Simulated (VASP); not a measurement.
# ZrFe3N (Pm-3m) in VASP: a series of runs

ZrFe3N is run at these levels: PBEsol; tasks: single point.

All numbers are computed with VASP 6.6.1; they aren't measurements. Logs are shortened: lines on timing, memory, paths and dates and some standing lists are left out, and cuts for length are marked.

### 1 The cell of the first run

It takes space group Pm-3m (No. 221, cubic). The conventional cell has a = 4.078 Å, b = 4.078 Å, c = 4.078 Å, α = 90.00°, β = 90.00°, γ = 90.00°. Fe (site symmetry 4/mmm) has 2 N at 2.04 Å within 2.7 Å. Zr (site symmetry m-3m) has 12 Fe at 2.88 Å and 8 N at 3.53 Å within 3.8 Å. Within 2.7 Å of N (site symmetry m-3m) lie 6 Fe at 2.04 Å.

### 2 Single point, PBEsol, collinear spin, ferromagnetic start (Rh replaced by Zr, lengths x 1.033, strained)

Input file INCAR:

```
SYSTEM = ZrFe3N
ALGO = Normal ; EDIFF = 1E-6
ENCUT = 520 ; GGA = PS
ISIF = 2 ; ISMEAR = 0
ISPIN = 2 ; LASPH = .True.
LCHARG = .True. ; LELF = .True.
LMAXMIX = 4 ; LORBIT = 11
LREAL = .False. ; LVHAR = .True.
LWAVE = .False. ; MAGMOM = 4 4 4 0 0
NBANDS = 32 ; NELM = 150
PREC = Accurate ; SIGMA = 0.1
```

Input file KPOINTS:

```
k-points
0
Gamma
  4 4 4
  0 0 0
```

Input file POSCAR:

```
ZrFe3N
1.0
    4.0782373622      0.0000000000      0.0000000000
    0.0000000000      4.0782373622      0.0000000000
    0.0000000000      0.0000000000      4.0782373622
Fe Zr N
3 1 1
Direct
    0.0000000000      0.5000000000      0.5000000000
    0.5000000000      0.5000000000      0.0000000000
    0.5000000000      0.0000000000      0.5000000000
    0.0000000000      0.0000000000      0.0000000000
    0.5000000000      0.5000000000      0.5000000000
```

Potentials or basis: VASP PAW PBE potentials, release 64 (Fe, Zr_sv, N).

Command:

```bash
> cat potpaw_PBE.64/Fe/POTCAR potpaw_PBE.64/Zr_sv/POTCAR potpaw_PBE.64/N/POTCAR > POTCAR
> mpirun -np 1 vasp_std > vasp.out
```

OUTCAR:

```text
SYSTEM = ZrFe3N
   EDIFF = 1E-6
   ENCUT = 520
   GGA = PS
   ISIF = 2
   ISMEAR = 0
   ISPIN = 2
   LASPH = .True.
   LORBIT = 11
   LREAL = .False.
   NELM = 150
   PREC = Accurate

 ion  position               nearest neighbor table
   1  0.000  0.500  0.500-   5 2.04   5 2.04   4 2.88   2 2.88   2 2.88   4 2.88   3 2.88   4 2.88
                             4 2.88   2 2.88   3 2.88   3 2.88   2 2.88   3 2.88
   2  0.500  0.500  0.000-   5 2.04   5 2.04   4 2.88   1 2.88   1 2.88   3 2.88   3 2.88   3 2.88
                             4 2.88   3 2.88   1 2.88   4 2.88   1 2.88   4 2.88
   3  0.500  0.000  0.500-   5 2.04   5 2.04   4 2.88   1 2.88   2 2.88   4 2.88   1 2.88   2 2.88
                             2 2.88   2 2.88   1 2.88   4 2.88   4 2.88   1 2.88
   4  0.000  0.000  0.000-   1 2.88   2 2.88   3 2.88   1 2.88   3 2.88   1 2.88   2 2.88   1 2.88
                             2 2.88   3 2.88   3 2.88   2 2.88
   5  0.500  0.500  0.500-   1 2.04   2 2.04   3 2.04   2 2.04   3 2.04   1 2.04

  LATTYP: Found a simple cubic cell.
 ALAT       =     4.0782373622

  Lattice vectors:

 A1 = (   4.0782373622,   0.0000000000,   0.0000000000)
 A2 = (   0.0000000000,   4.0782373622,   0.0000000000)
 A3 = (   0.0000000000,   0.0000000000,   4.0782373622)

Analysis of symmetry for initial positions (statically):
=====================================================================
 Subroutine PRICEL returns:
 Original cell was already a primitive cell.

 Routine SETGRP: Setting up the symmetry group for a
 simple cubic supercell.

 Subroutine GETGRP returns: Found 48 space group operations
 (whereof 48 operations were pure point group operations)
 out of a pool of 48 trial point group operations.

The static configuration has the point symmetry O_h .

Analysis of symmetry for dynamics (positions and initial velocities):
=====================================================================
 Subroutine PRICEL returns:
 Original cell was already a primitive cell.

 Routine SETGRP: Setting up the symmetry group for a
 simple cubic supercell.

 Subroutine GETGRP returns: Found 48 space group operations
 (whereof 48 operations were pure point group operations)
 out of a pool of 48 trial point group operations.

The dynamic configuration has the point symmetry O_h .

Analysis of structural, dynamic, and magnetic symmetry:
=====================================================================
 Subroutine PRICEL returns:
 Original cell was already a primitive cell.

 Routine SETGRP: Setting up the symmetry group for a
 simple cubic supercell.

 Subroutine GETGRP returns: Found 48 space group operations
 (whereof 48 operations were pure point group operations)
 out of a pool of 48 trial point group operations.

[... 127 lines left out ...]
   NGX = 15   NGY = 15   NGZ = 15

 number of electron      41.0000000 magnetization      12.0000000

 number of electron      40.9999975 magnetization       5.2787505

 Free energy of the ion-electron system (eV)
  ---------------------------------------------------
  ext. energy  EPLUGINS =         0.00000000
  ---------------------------------------------------
  free energy    TOTEN  =       -44.87952660 eV

  energy without entropy =      -44.83691042  energy(sigma->0) =      -44.85821851

 E-fermi :   6.6845     XC(G=0): -12.1835

 val. band max:        6.6652659497   @ k =   0.5000   0.2500   0.2500
 cond. band min:       6.6869950463   @ k =   0.5000   0.2500   0.0000
 fundamental gap:      0.0217290966
 Fermi energy:         6.6844957144

 spin component 1

 k-point     1 :       0.0000    0.0000    0.0000
  band No.  band energies     occupation
      1     -42.0973      1.00000
      2     -20.0960      1.00000
      3     -20.0960      1.00000
      4     -20.0960      1.00000
      5      -9.3421      1.00000
      6       1.0033      1.00000
[... 339 lines left out ...]
     31      10.0054      0.00000
     32      13.1558      0.00000
 Fermi energy:         6.6844957144

 spin component 2

 k-point     1 :       0.0000    0.0000    0.0000
  band No.  band energies     occupation
      1     -42.4498      1.00000
      2     -20.5164      1.00000
      3     -20.5164      1.00000
      4     -20.5164      1.00000
      5      -9.1812      1.00000
      6       1.0587      1.00000
[... 339 lines left out ...]
     31      10.5478      0.00000
     32      13.4910      0.00000

------------------------ aborting loop because EDIFF is reached ----------------------------------------

  FORCE on cell =-STRESS in cart. coord.  units (eV):
  Direction    XX          YY          ZZ          XY          YZ          ZX
  --------------------------------------------------------------------------------------
  -------------------------------------------------------------------------------------
  Total      -10.3044304    -10.3044304    -10.3044304      0.0000000      0.0000000      0.0000000
  in kB     -243.3980382   -243.3980382   -243.3980382      0.0000000      0.0000000      0.0000000
  external PRESSURE =    -243.3980382 kB  Pullay stress =       0.0000000 kB

 VOLUME and BASIS-vectors are now :
 -----------------------------------------------------------------------------
  energy-cutoff  :      520.00
  volume of cell :       67.83
      direct lattice vectors                 reciprocal lattice vectors
     4.078237362  0.000000000  0.000000000     0.245203972  0.000000000  0.000000000
     0.000000000  4.078237362  0.000000000     0.000000000  0.245203972  0.000000000
     0.000000000  0.000000000  4.078237362     0.000000000  0.000000000  0.245203972

 POSITION                                       TOTAL-FORCE (eV/Angst)
 -----------------------------------------------------------------------------------
      0.00000      2.03912      2.03912         0.000000      0.000000      0.000000
      2.03912      2.03912      0.00000         0.000000      0.000000      0.000000
      2.03912      0.00000      2.03912         0.000000      0.000000      0.000000
      0.00000      0.00000      0.00000         0.000000      0.000000      0.000000
      2.03912      2.03912      2.03912         0.000000      0.000000      0.000000
 -----------------------------------------------------------------------------------
    total drift:                                0.000000      0.000000     -0.000000

  FREE ENERGIE OF THE ION-ELECTRON SYSTEM (eV)
  ---------------------------------------------------
  free  energy   TOTEN  =       -44.8795265956 eV

  energy  without entropy=      -44.8369104192  energy(sigma->0) =      -44.85821851

 total charge

# of ion       s       p       d       tot
------------------------------------------
    1        0.406   0.430   6.267   7.103
    2        0.406   0.430   6.267   7.103
    3        0.406   0.430   6.267   7.103
    4        2.203   5.980   1.527   9.710
    5        1.222   2.378   0.000   3.599
--------------------------------------------------
tot          4.641   9.648  20.328  34.617

 magnetization (x)

# of ion       s       p       d       tot
------------------------------------------
    1        0.011  -0.030   2.099   2.080
    2        0.011  -0.030   2.099   2.080
    3        0.011  -0.030   2.099   2.080
    4       -0.029  -0.023  -0.550  -0.602
    5       -0.009   0.047   0.000   0.039
--------------------------------------------------
tot         -0.003  -0.066   5.746   5.677
```

OSZICAR:

```text
N       E                     dE             d eps       ncg     rms          rms(c)
DAV:   1     0.398862144469E+03    0.39886E+03   -0.18632E+04  1280   0.150E+03
DAV:   2    -0.910682899216E+01   -0.40797E+03   -0.38605E+03  1280   0.371E+02
DAV:   3    -0.478629042781E+02   -0.38756E+02   -0.34850E+02  1672   0.130E+02
DAV:   4    -0.506176720633E+02   -0.27548E+01   -0.27330E+01  2160   0.313E+01
DAV:   5    -0.506524007069E+02   -0.34729E-01   -0.34714E-01  1696   0.304E+00    0.298E+01
DAV:   6    -0.609406465746E+02   -0.10288E+02   -0.77828E+01  1848   0.119E+02    0.426E+01
DAV:   7    -0.448570334587E+02    0.16084E+02   -0.45341E+01  1624   0.802E+01    0.739E+00
DAV:   8    -0.449515032868E+02   -0.94470E-01   -0.44427E+00  1688   0.105E+01    0.453E+00
DAV:   9    -0.448763579461E+02    0.75145E-01   -0.53288E-01  1944   0.741E+00    0.204E+00
DAV:  10    -0.448803980627E+02   -0.40401E-02   -0.26948E-02  1728   0.122E+00    0.107E+00
DAV:  11    -0.448799815400E+02    0.41652E-03   -0.10655E-02  1912   0.852E-01    0.329E-01
DAV:  12    -0.448794491468E+02    0.53239E-03   -0.14789E-03  1848   0.378E-01    0.112E-01
DAV:  13    -0.448795162962E+02   -0.67149E-04   -0.34722E-04  1784   0.148E-01    0.443E-02
DAV:  14    -0.448795267328E+02   -0.10437E-04   -0.29568E-05  2064   0.545E-02    0.260E-02
DAV:  15    -0.448795254508E+02    0.12820E-05   -0.83842E-06  1776   0.274E-02    0.141E-02
DAV:  16    -0.448795265088E+02   -0.10580E-05   -0.12027E-06   872   0.130E-02    0.694E-03
DAV:  17    -0.448795265956E+02   -0.86728E-07   -0.78825E-07   840   0.858E-03
   1 F= -.44879527E+02 E0= -.44858219E+02  d E =-.426162E-01  mag=     5.2785
```

It took 54 s on 1 thread of Oxide Virtual Turin-like, shared host; peak memory 0.17 GiB.

Results:

```yaml
Free_energy: -44.8795 eV
Pressure: -24.3 GPa
Net_moment: 5.28 μB per cell
Site_moments: Fe +2.08; Zr -0.60; N +0.04 μB
Valence_electrons_inside_the_program's_atomic_spheres: Fe 7.10; Zr 9.71; N 3.60
```

Caveat: the k points lie up to 0.39 Å⁻¹ apart, too coarse for converged energies and pressures of a metal; the cell differs from its parent crystal (Rh replaced by Zr, lengths x 1.033, strained); the PAW data sets were made with another functional, which shifts forces and pressure a little; only a ferromagnetic start was run, and an antiferromagnetic order may lie lower in energy.

### 3 Single point, PBEsol, collinear spin, ferrimagnetic start (Rh replaced by Zr, lengths x 1.033, strained)

Input file INCAR:

```
PREC     = Accurate       # precision mode
ENCUT    = 520            # plane-wave cutoff, eV
EDIFF    = 1E-6           # SCF threshold, eV
ISMEAR   = 0              # smearing method
SIGMA    = 0.1            # smearing width, eV
LREAL    = F              # projectors in reciprocal space
LASPH    = T              # aspherical terms in the spheres
NELM     = 150            # most SCF steps
ALGO     = Normal         # electronic algorithm
ISIF     = 2              # what is computed and relaxed
LWAVE    = F              # write WAVECAR
LCHARG   = F              # write CHGCAR
ISPIN    = 2              # spin polarisation
MAGMOM   = 2.19 2.19 2.19 -0.62 0 # initial moments
LORBIT   = 11             # projections on sites
LMAXMIX  = 4              # l up to which the mixer works
GGA      = PS             # functional
NBANDS   = 32             # bands
```

Input file KPOINTS:

```
regular mesh
0
Gamma
  10 10 10
```

POSCAR is that of step 2.

Potentials or basis: VASP PAW PBE potentials, release 64 (Fe, Zr_sv, N).

Command:

```bash
> cat potpaw_PBE.64/Fe/POTCAR potpaw_PBE.64/Zr_sv/POTCAR potpaw_PBE.64/N/POTCAR > POTCAR
> mpirun -np 1 vasp_std > vasp.out
```

Run time: 4.3 min. Hardware: 1 thread of Oxide Virtual Turin-like, shared host; peak memory 0.28 GiB.

It converged, with:

```yaml
Free_energy: -44.8868 eV
Pressure: -24.5 GPa
Net_moment: 5.23 μB per cell
Site_moments: Fe +2.07; Zr -0.61; N +0.03 μB
Valence_electrons_inside_the_program's_atomic_spheres: Fe 7.10; Zr 9.71; N 3.60
```

Levels at points of the mesh, in eV from the Fermi level:
Spin up:
```
           k point  band 21  band 22  band 23  band 24  band 25  band 26
(0.00, 0.00, 0.00)    -1.11    -1.11    -1.02     1.07     1.40     1.40
(0.50, 0.00, 0.00)    -1.11    -0.95    -0.95     1.08     1.21     1.21
(0.50, 0.50, 0.00)    -1.45    -0.48    -0.48    -0.35     0.40     1.25
(0.50, 0.50, 0.50)    -0.14    -0.14    -0.14     0.23     0.23     0.23
```
Spin down:
```tsv
k point	band 16	band 17	band 18	band 19	band 20	band 21
(0.00, 0.00, 0.00)	-0.36	-0.36	0.12	0.12	1.22	1.33
(0.50, 0.00, 0.00)	-0.26	-0.01	0.25	0.25	0.58	0.65
(0.50, 0.50, 0.00)	-0.83	-0.51	-0.51	0.20	0.36	0.54
(0.50, 0.50, 0.50)	-0.29	-0.29	0.04	0.04	0.04	1.20
```

Caveat: the cell differs from its parent crystal (Rh replaced by Zr, lengths x 1.033, strained); the pressure is far from zero, so the cell isn’t at rest at this level; the potentials were made for another functional, which shifts forces and pressure.
